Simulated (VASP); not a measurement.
# CaHN (I4mm) in VASP: notebook

Runs on CaHN. Level: r2SCAN. Tasks: single point.

Everything below comes from runs of VASP 6.6.1. Logs are shortened: lines on timing, memory, paths and dates and some standing lists are left out, and cuts for length are marked.

## (1) The cell of the first run

Symmetry: I4mm, No. 107, tetragonal system. Conventional cell: a = 3.528 Å, b = 3.528 Å, c = 5.678 Å, α = 90.00°, β = 90.00°, γ = 90.00°. Within 3.1 Å of Ca (site symmetry 4mm) lie 5 N at 2.31 to 2.55 Å and 5 H at 2.34 to 2.54 Å. H (site symmetry 4mm) has 1 N at 1.03 Å within 1.4 Å. N (site symmetry 4mm) has 1 H at 1.03 Å within 1.4 Å.

## (2) Single point, r2SCAN

File POSCAR:

```
CaHN
1.0
   -1.7640407200      1.7640407200      2.8390341100
    1.7640407200     -1.7640407200      2.8390341100
    1.7640407200      1.7640407200     -2.8390341100
Ca H N
1 1 1
Direct
    0.0517159091      0.0517159091      0.0000000000
    0.6399354392      0.6399354392      0.0000000000
    0.4583496498      0.4583496498      0.0000000000
```

File INCAR.step1:

```
PREC = Accurate
ENCUT = 660
ISMEAR = -1
SIGMA = 0.1
LREAL = False
LASPH = True
NELM = 120
NBANDS = 15
GGA = PE
ALGO = Normal
EDIFF = 1E-5
LWAVE = True
LCHARG = False
GGA_COMPAT = False
```

File INCAR.step2:

```
PREC = Accurate
ENCUT = 660
EDIFF = 1E-6
ISMEAR = -1
SIGMA = 0.1
LREAL = False
LASPH = True
NELM = 120
ALGO = Normal
ISIF = 2
LWAVE = False
LCHARG = True
METAGGA = R2SCAN
LMIXTAU = True
LELF = True
LVHAR = True
NBANDS = 15
ISTART = 1
GGA_COMPAT = False
```

File KPOINTS:

```
Automatic mesh
0
Gamma
  6 6 6
```

Potentials or basis: VASP PAW PBE potentials, release 64 (Ca_sv, H, N).

Started as:

```bash
$ cat potpaw_PBE.64/Ca_sv/POTCAR potpaw_PBE.64/H/POTCAR potpaw_PBE.64/N/POTCAR > POTCAR
$ cp INCAR.step1 INCAR
$ mpirun -np 1 vasp_std > vasp.out
$ cp INCAR.step2 INCAR
$ mpirun -np 1 vasp_std > vasp.out
```

OUTCAR:

```text
PREC = Accurate
   ENCUT = 660
   EDIFF = 1E-6
   ISMEAR = -1
   LREAL = False
   LASPH = True
   NELM = 120
   ISIF = 2
   METAGGA = R2SCAN
   ISTART = 1

 ion  position               nearest neighbor table
   1  0.052  0.052  0.000-   3 2.31
   2  0.640  0.640  0.000-   3 1.03
   3  0.458  0.458  0.000-   2 1.03   1 2.31

  LATTYP: Found a body centered tetragonal cell.
 ALAT       =     3.5280814400
 C/A-ratio  =     1.6093926165

  Lattice vectors:

 A1 = (  -1.7640407200,   1.7640407200,   2.8390341100)
 A2 = (   1.7640407200,  -1.7640407200,   2.8390341100)
 A3 = (   1.7640407200,   1.7640407200,  -2.8390341100)

Analysis of symmetry for initial positions (statically):
=====================================================================
 Subroutine PRICEL returns:
 Original cell was already a primitive cell.

 Routine SETGRP: Setting up the symmetry group for a
 body centered tetragonal supercell.

 Subroutine GETGRP returns: Found  8 space group operations
 (whereof  8 operations were pure point group operations)
 out of a pool of 16 trial point group operations.

The static configuration has the point symmetry C_4v.

Analysis of symmetry for dynamics (positions and initial velocities):
=====================================================================
 Subroutine PRICEL returns:
 Original cell was already a primitive cell.

 Routine SETGRP: Setting up the symmetry group for a
 body centered tetragonal supercell.

 Subroutine GETGRP returns: Found  8 space group operations
 (whereof  8 operations were pure point group operations)
 out of a pool of 16 trial point group operations.

The dynamic configuration has the point symmetry C_4v.

 Subroutine INISYM returns: Found  8 space group operations
 (whereof  8 operations are pure point group operations),
 and found     1 'primitive' translations

----------------------------------------------------------------------------------------

                                     Primitive cell

  volume of cell :      35.3385

  direct lattice vectors                    reciprocal lattice vectors
    -1.764040720  1.764040720  2.839034110     0.000000000  0.283440169  0.176116236
     1.764040720 -1.764040720  2.839034110     0.283440169  0.000000000  0.176116236
     1.764040720  1.764040720 -2.839034110     0.283440169  0.283440169  0.000000000

  length of vectors
     3.779390692  3.779390692  3.779390692     0.333699353  0.333699353  0.400844931

  position of ions in fractional coordinates (direct lattice)
     0.051715909  0.051715909  0.000000000
     0.639935439  0.639935439  0.000000000
     0.458349650  0.458349650  0.000000000

  ion indices of the primitive-cell ions
   primitive index   ion index
                 1           1
                 2           2
                 3           3

----------------------------------------------------------------------------------------

 KPOINTS: Automatic mesh

Automatic generation of k-mesh.
 Grid dimensions read from file:
 generate k-points for:    6    6    6

 Generating k-lattice:

  Cartesian coordinates                     Fractional coordinates (reciprocal lattice)
     0.000000000  0.047240028  0.029352706     0.166666667  0.000000000  0.000000000
     0.047240028  0.000000000  0.029352706     0.000000000  0.166666667  0.000000000
     0.047240028  0.047240028  0.000000000     0.000000000  0.000000000  0.166666667

  Length of vectors
     0.055616559  0.055616559  0.066807489

  Shift w.r.t. Gamma in fractional coordinates (k-lattice)
     0.000000000  0.000000000  0.000000000

 Subroutine IBZKPT returns following result:
 ===========================================

 Found     30 irreducible k-points:

 Following reciprocal coordinates:
            Coordinates               Weight
  0.000000  0.000000  0.000000      1.000000
  0.166667  0.000000 -0.000000      8.000000
  0.333333 -0.000000  0.000000      8.000000
  0.500000  0.000000 -0.000000      4.000000
  0.166667  0.166667 -0.000000      8.000000
  0.333333  0.166667  0.000000     16.000000
[... 16 lines left out ...]
 -0.333333 -0.333333  0.166667      8.000000
 -0.166667 -0.333333  0.166667      8.000000
 [... further k-points ...]
   k-points           NKPTS =     30   k-points in BZ     NKDIM =     30   number of bands    NBANDS=     15
   number of dos      NEDOS =    301   number of ions     NIONS =      3
   total plane-waves  NPLWV =  32768
   dimension x,y,z NGX =    32 NGY =   32 NGZ =   32
   dimension x,y,z NGXF=    64 NGYF=   64 NGZF=   64
   ions per type =               1   1   1
   NGX,Y,Z   is equivalent  to a cutoff of  14.08, 14.08, 14.08 a.u.
   NGXF,Y,Z  is equivalent  to a cutoff of  28.15, 28.15, 28.15 a.u.
 SYSTEM =  unknown system
   PREC   = accura    normal or accurate (medium, high low for compatibility)
   ISTART =      1    job   : 0-new  1-cont  2-samecut
   ICHARG =      0    charge: 1-file 2-atom 10-const
   ISPIN  =      1    spin polarized calculation?
   LNONCOLLINEAR =      F non collinear calculations
   LSORBIT =      F    spin-orbit coupling
   LASPH  =      T    aspherical Exc in radial PAW
   ENCUT  =  660.0 eV  48.51 Ry    6.96 a.u.   7.92  7.92  7.92*2*pi/ulx,y,z
   NELM   =    120;   NELMIN=  2; NELMDL=  0     # of ELM steps
   EDIFF  = 0.1E-05   stopping-criterion for ELM
   LREAL  =      F    real-space projection
   EDIFFG = 0.1E-04   stopping-criterion for IOM
   NSW    =      0    number of steps for IOM
   IBRION =     -1    ionic relax: 0-MD 1-quasi-New 2-CG
   NFREE  =      0    steps in history (QN), initial steepest desc. (CG)
   ISIF   =      2    stress and relaxation
   ISYM   =      2    0-nonsym 1-usesym 2-fastsym
   POTIM  = 0.5000    time-step for ionic-motion
   TEBEG  =    0.0;   TEEND  =   0.0 temperature during run
   PSTRESS=    0.0 pullay stress
   NELECT =      16.0000    total number of electrons
   NUPDOWN=      -1.0000    fix difference up-down
   EMIN   =  10.00;   EMAX   =-10.00  energy-range for DOS
   EFERMI =   0.00;   METHOD = LEGACY
   ISMEAR =    -1;   SIGMA  =   0.10  broadening in eV -4-tet -1-fermi 0-gaus
   EFERMI_NEDOS =   21; number of points for ismear=-14 and -15
   IALGO  =     38    algorithm
   IMIX   =      4    mixing-type and parameters
     AMIX     =   0.40;   BMIX     =  1.00
     AMIX_MAG =   1.60;   BMIX_MAG =  1.00
  volume/ion in A,a.u.               =      11.78        79.49
  Fermi-wavevector in a.u.,A,eV,Ry     =   1.257088  2.375551 21.500869  1.580269
  Thomas-Fermi vector in A             =   2.390764
   LORBIT       =      0    0 simple, 1 ext, 2 COOP (PROOUT), +10 PAW based schemes
   METAGGA = R2SCAN    functional components
   LHFCALC =     F    Hartree Fock is set to
   AEXX    =    0.0000 exact exchange contribution
   IVDW    =     0    specifies the selected vdW correction
   LEPSILON=     F    determine dielectric tensor
   LRPA    =     F    only Hartree local field effects (RPA)
 non-spin polarized calculation
  energy-cutoff  :      660.00
  volume of cell :       35.34
 maximum number of plane-waves:      1388
   NGX = 15   NGY = 15   NGZ = 15

 number of electron      16.0000000 magnetization

 Free energy of the ion-electron system (eV)
  ---------------------------------------------------
  ext. energy  EPLUGINS =         0.00000000
  ---------------------------------------------------
  free energy    TOTEN  =       -22.30100561 eV

  energy without entropy =      -22.30100551  energy(sigma->0) =      -22.30100556

 E-fermi :   3.9111     XC(G=0): -10.3731

 val. band max:        2.4652480443   @ k =   0.0000   0.0000   0.0000
 cond. band min:       5.1638560941   @ k =   0.0000   0.0000   0.0000
 fundamental gap:      2.6986080498
 Fermi energy:         3.9111355150

 k-point     1 :       0.0000    0.0000    0.0000
  band No.  band energies     occupation
      1     -38.1240      2.00000
      2     -18.2720      2.00000
      3     -18.1212      2.00000
      4     -18.1212      2.00000
      5     -12.5813      2.00000
      6      -1.3591      2.00000
      7       2.4652      2.00000
      8       2.4652      2.00000
      9       5.1639      0.00001
     10       7.3628      0.00000
     11       8.4526      0.00000
     12       8.4526      0.00000
     13       8.5298      0.00000
     14       9.4421      0.00000
     15      15.2282      0.00000

 k-point     2 :       0.1667    0.0000   -0.0000
  band No.  band energies     occupation
      1     -38.1141      2.00000
      2     -18.3346      2.00000
      3     -18.2070      2.00000
      4     -18.1217      2.00000
      5     -12.3656      2.00000
      6      -1.6678      2.00000
      7       1.7240      2.00000
      8       2.2429      2.00000
      9       6.0631      0.00000
     10       7.4924      0.00000
     11       8.1589      0.00000
     12       8.3863      0.00000
     13       9.6668      0.00000
     14      10.2665      0.00000
     15      15.7422      0.00000

 k-point     3 :       0.3333   -0.0000    0.0000
  band No.  band energies     occupation
      1     -38.0943      2.00000
      2     -18.5473      2.00000
      3     -18.2695      2.00000
      4     -18.1227      2.00000
      5     -11.9439      2.00000
      6      -2.2736      2.00000
      7       0.7871      2.00000
      8       1.8174      2.00000
      9       6.8986      0.00000
     10       8.3838      0.00000
     11       8.9985      0.00000
     12       9.1570      0.00000
     13      10.7289      0.00000
     14      11.1676      0.00000
     15      14.6759      0.00000
[... 343 lines left out ...]
 k-point    23 :      -0.3333   -0.3333    0.1667
  band No.  band energies     occupation
      1     -38.0878      2.00000
      2     -18.5337      2.00000
      3     -18.2334      2.00000
      4     -18.2324      2.00000
      5     -11.9980      2.00000
      6      -2.5932      2.00000
      7       1.5194      2.00000
      8       1.7522      2.00000
      9       7.3676      0.00000
     10       7.7118      0.00000
     11       9.7977      0.00000
     12       9.8223      0.00000
     13      10.3230      0.00000
     14      11.8993      0.00000
     15      13.0111      0.00000

 k-point    24 :      -0.1667   -0.3333    0.1667
  band No.  band energies     occupation
      1     -38.1000      2.00000
      2     -18.4880      2.00000
      3     -18.2179      2.00000
      4     -18.1505      2.00000
      5     -12.1304      2.00000
      6      -2.5155      2.00000
      7       1.7132      2.00000
      8       2.1475      2.00000
      9       6.9712      0.00000
     10       7.7343      0.00000
     11       9.1699      0.00000
     12       9.3517      0.00000
     13      10.3745      0.00000
     14      10.5930      0.00000
     15      14.0467      0.00000

 [... further k-points ...]

------------------------ aborting loop because EDIFF is reached ----------------------------------------

  FORCE on cell =-STRESS in cart. coord.  units (eV):
  Direction    XX          YY          ZZ          XY          YZ          ZX
  --------------------------------------------------------------------------------------
  -------------------------------------------------------------------------------------
  Total        0.0301640      0.0301640     -0.0403951      0.0000000      0.0000000      0.0000000
  in kB        1.3675767      1.3675767     -1.8314351      0.0000000      0.0000000      0.0000000
  external PRESSURE =       0.3012394 kB  Pullay stress =       0.0000000 kB

 VOLUME and BASIS-vectors are now :
 -----------------------------------------------------------------------------
  energy-cutoff  :      660.00
  volume of cell :       35.34
      direct lattice vectors                 reciprocal lattice vectors
    -1.764040720  1.764040720  2.839034110     0.000000000  0.283440169  0.176116236
     1.764040720 -1.764040720  2.839034110     0.283440169  0.000000000  0.176116236
     1.764040720  1.764040720 -2.839034110     0.283440169  0.283440169  0.000000000

 POSITION                                       TOTAL-FORCE (eV/Angst)
 -----------------------------------------------------------------------------------
      0.00000      0.00000      0.29365        -0.000000     -0.000000      0.009485
      0.00000      0.00000      3.63360        -0.000000     -0.000000     -0.007155
      0.00000      0.00000      2.60254         0.000000      0.000000     -0.002330
 -----------------------------------------------------------------------------------
    total drift:                               -0.000000     -0.000000     -0.002699

  FREE ENERGIE OF THE ION-ELECTRON SYSTEM (eV)
  ---------------------------------------------------
  free  energy   TOTEN  =       -22.3010056105 eV

  energy  without entropy=      -22.3010055083  energy(sigma->0) =      -22.30100556
```

Run time: 1.7 min. Hardware: 1 thread of Intel Xeon 8259CL, shared host; peak memory 0.2 GiB.

What came out:

| Quantity | Value |
| --- | --- |
| Free energy | -22.3010 eV |
| Pressure | 0.0 GPa |
| Largest force | 0.009 eV/Å |
| Band gap on the k mesh | 2.70 eV |

Forces in eV/Å, atoms in the order of the input:
```
Ca   0.000  0.000  0.009
H    0.000  0.000 -0.007
N    0.000  0.000 -0.002
```

Caveat: the PAW data sets were made with another functional, which shifts forces and pressure a little.

## (3) Single point, r2SCAN

POSCAR is that of step 2.

File INCAR.step1:

```
SYSTEM = CaHN
  ALGO = Normal
  EDIFF = 1E-5
  ENCUT = 660
  GGA = PE
  GGA_COMPAT = .False.
  ISMEAR = -1
  LASPH = .True.
  LCHARG = .False.
  LREAL = .False.
  LWAVE = .True.
  NBANDS = 15
  NELM = 120
  PREC = Accurate
  SIGMA = 0.1
```

File INCAR.step2:

```
SYSTEM = CaHN
  ALGO = Normal
  EDIFF = 1E-6
  ENCUT = 660
  GGA_COMPAT = .False.
  ISIF = 2
  ISMEAR = -1
  ISTART = 1
  LASPH = .True.
  LCHARG = .False.
  LMIXTAU = .True.
  LREAL = .False.
  LWAVE = .False.
  METAGGA = R2SCAN
  NBANDS = 15
  NELM = 120
  PREC = Accurate
  SIGMA = 0.1
```

File KPOINTS:

```
k-points
0
Gamma
  6 6 6
  0 0 0
```

Potentials or basis: VASP PAW PBE potentials, release 64 (Ca_sv, H, N).

Started as:

```bash
$ cat potpaw_PBE.64/Ca_sv/POTCAR potpaw_PBE.64/H/POTCAR potpaw_PBE.64/N/POTCAR > POTCAR
$ cp INCAR.step1 INCAR
$ mpirun -np 1 vasp_std > vasp.out
$ cp INCAR.step2 INCAR
$ mpirun -np 1 vasp_std > vasp.out
```

It took 90 s on 1 thread of Intel Xeon 8259CL, shared host; peak memory 0.2 GiB.

It converged, with:

* Free energy: -22.3010 eV
* Pressure: 0.0 GPa
* Largest force: 0.009 eV/Å
* Band gap on the k mesh: 2.70 eV

Forces on the atoms (eV/Å):
```
Ca   0.000  0.000  0.009
H    0.000  0.000 -0.007
N    0.000  0.000 -0.002
```

Stress tensor (GPa, compression positive):
```
 0.14  0.00  0.00
 0.00  0.14  0.00
 0.00  0.00 -0.18
```

Levels at points of the mesh, in eV from the valence-band top:
```tsv
k point	band 4	band 5	band 6	band 7	band 8	band 9	band 10	band 11	band 12	band 13
(0.00, 0.00, 0.00)	-20.59	-15.05	-3.82	0.00	0.00	2.70	4.90	5.99	5.99	6.06
(0.50, 0.00, 0.00)	-20.59	-14.20	-5.04	-2.03	-0.85	4.85	6.27	7.20	7.55	8.74
(0.50, 0.50, 0.00)	-20.76	-14.63	-4.07	-1.57	-1.08	3.78	4.99	7.46	7.58	8.43
(0.50, 0.50, 0.50)	-20.66	-14.63	-5.09	-0.16	-0.16	3.29	5.27	7.58	7.93	7.93
```

Caveat: the PAW data sets were made with another functional, which shifts forces and pressure a little.
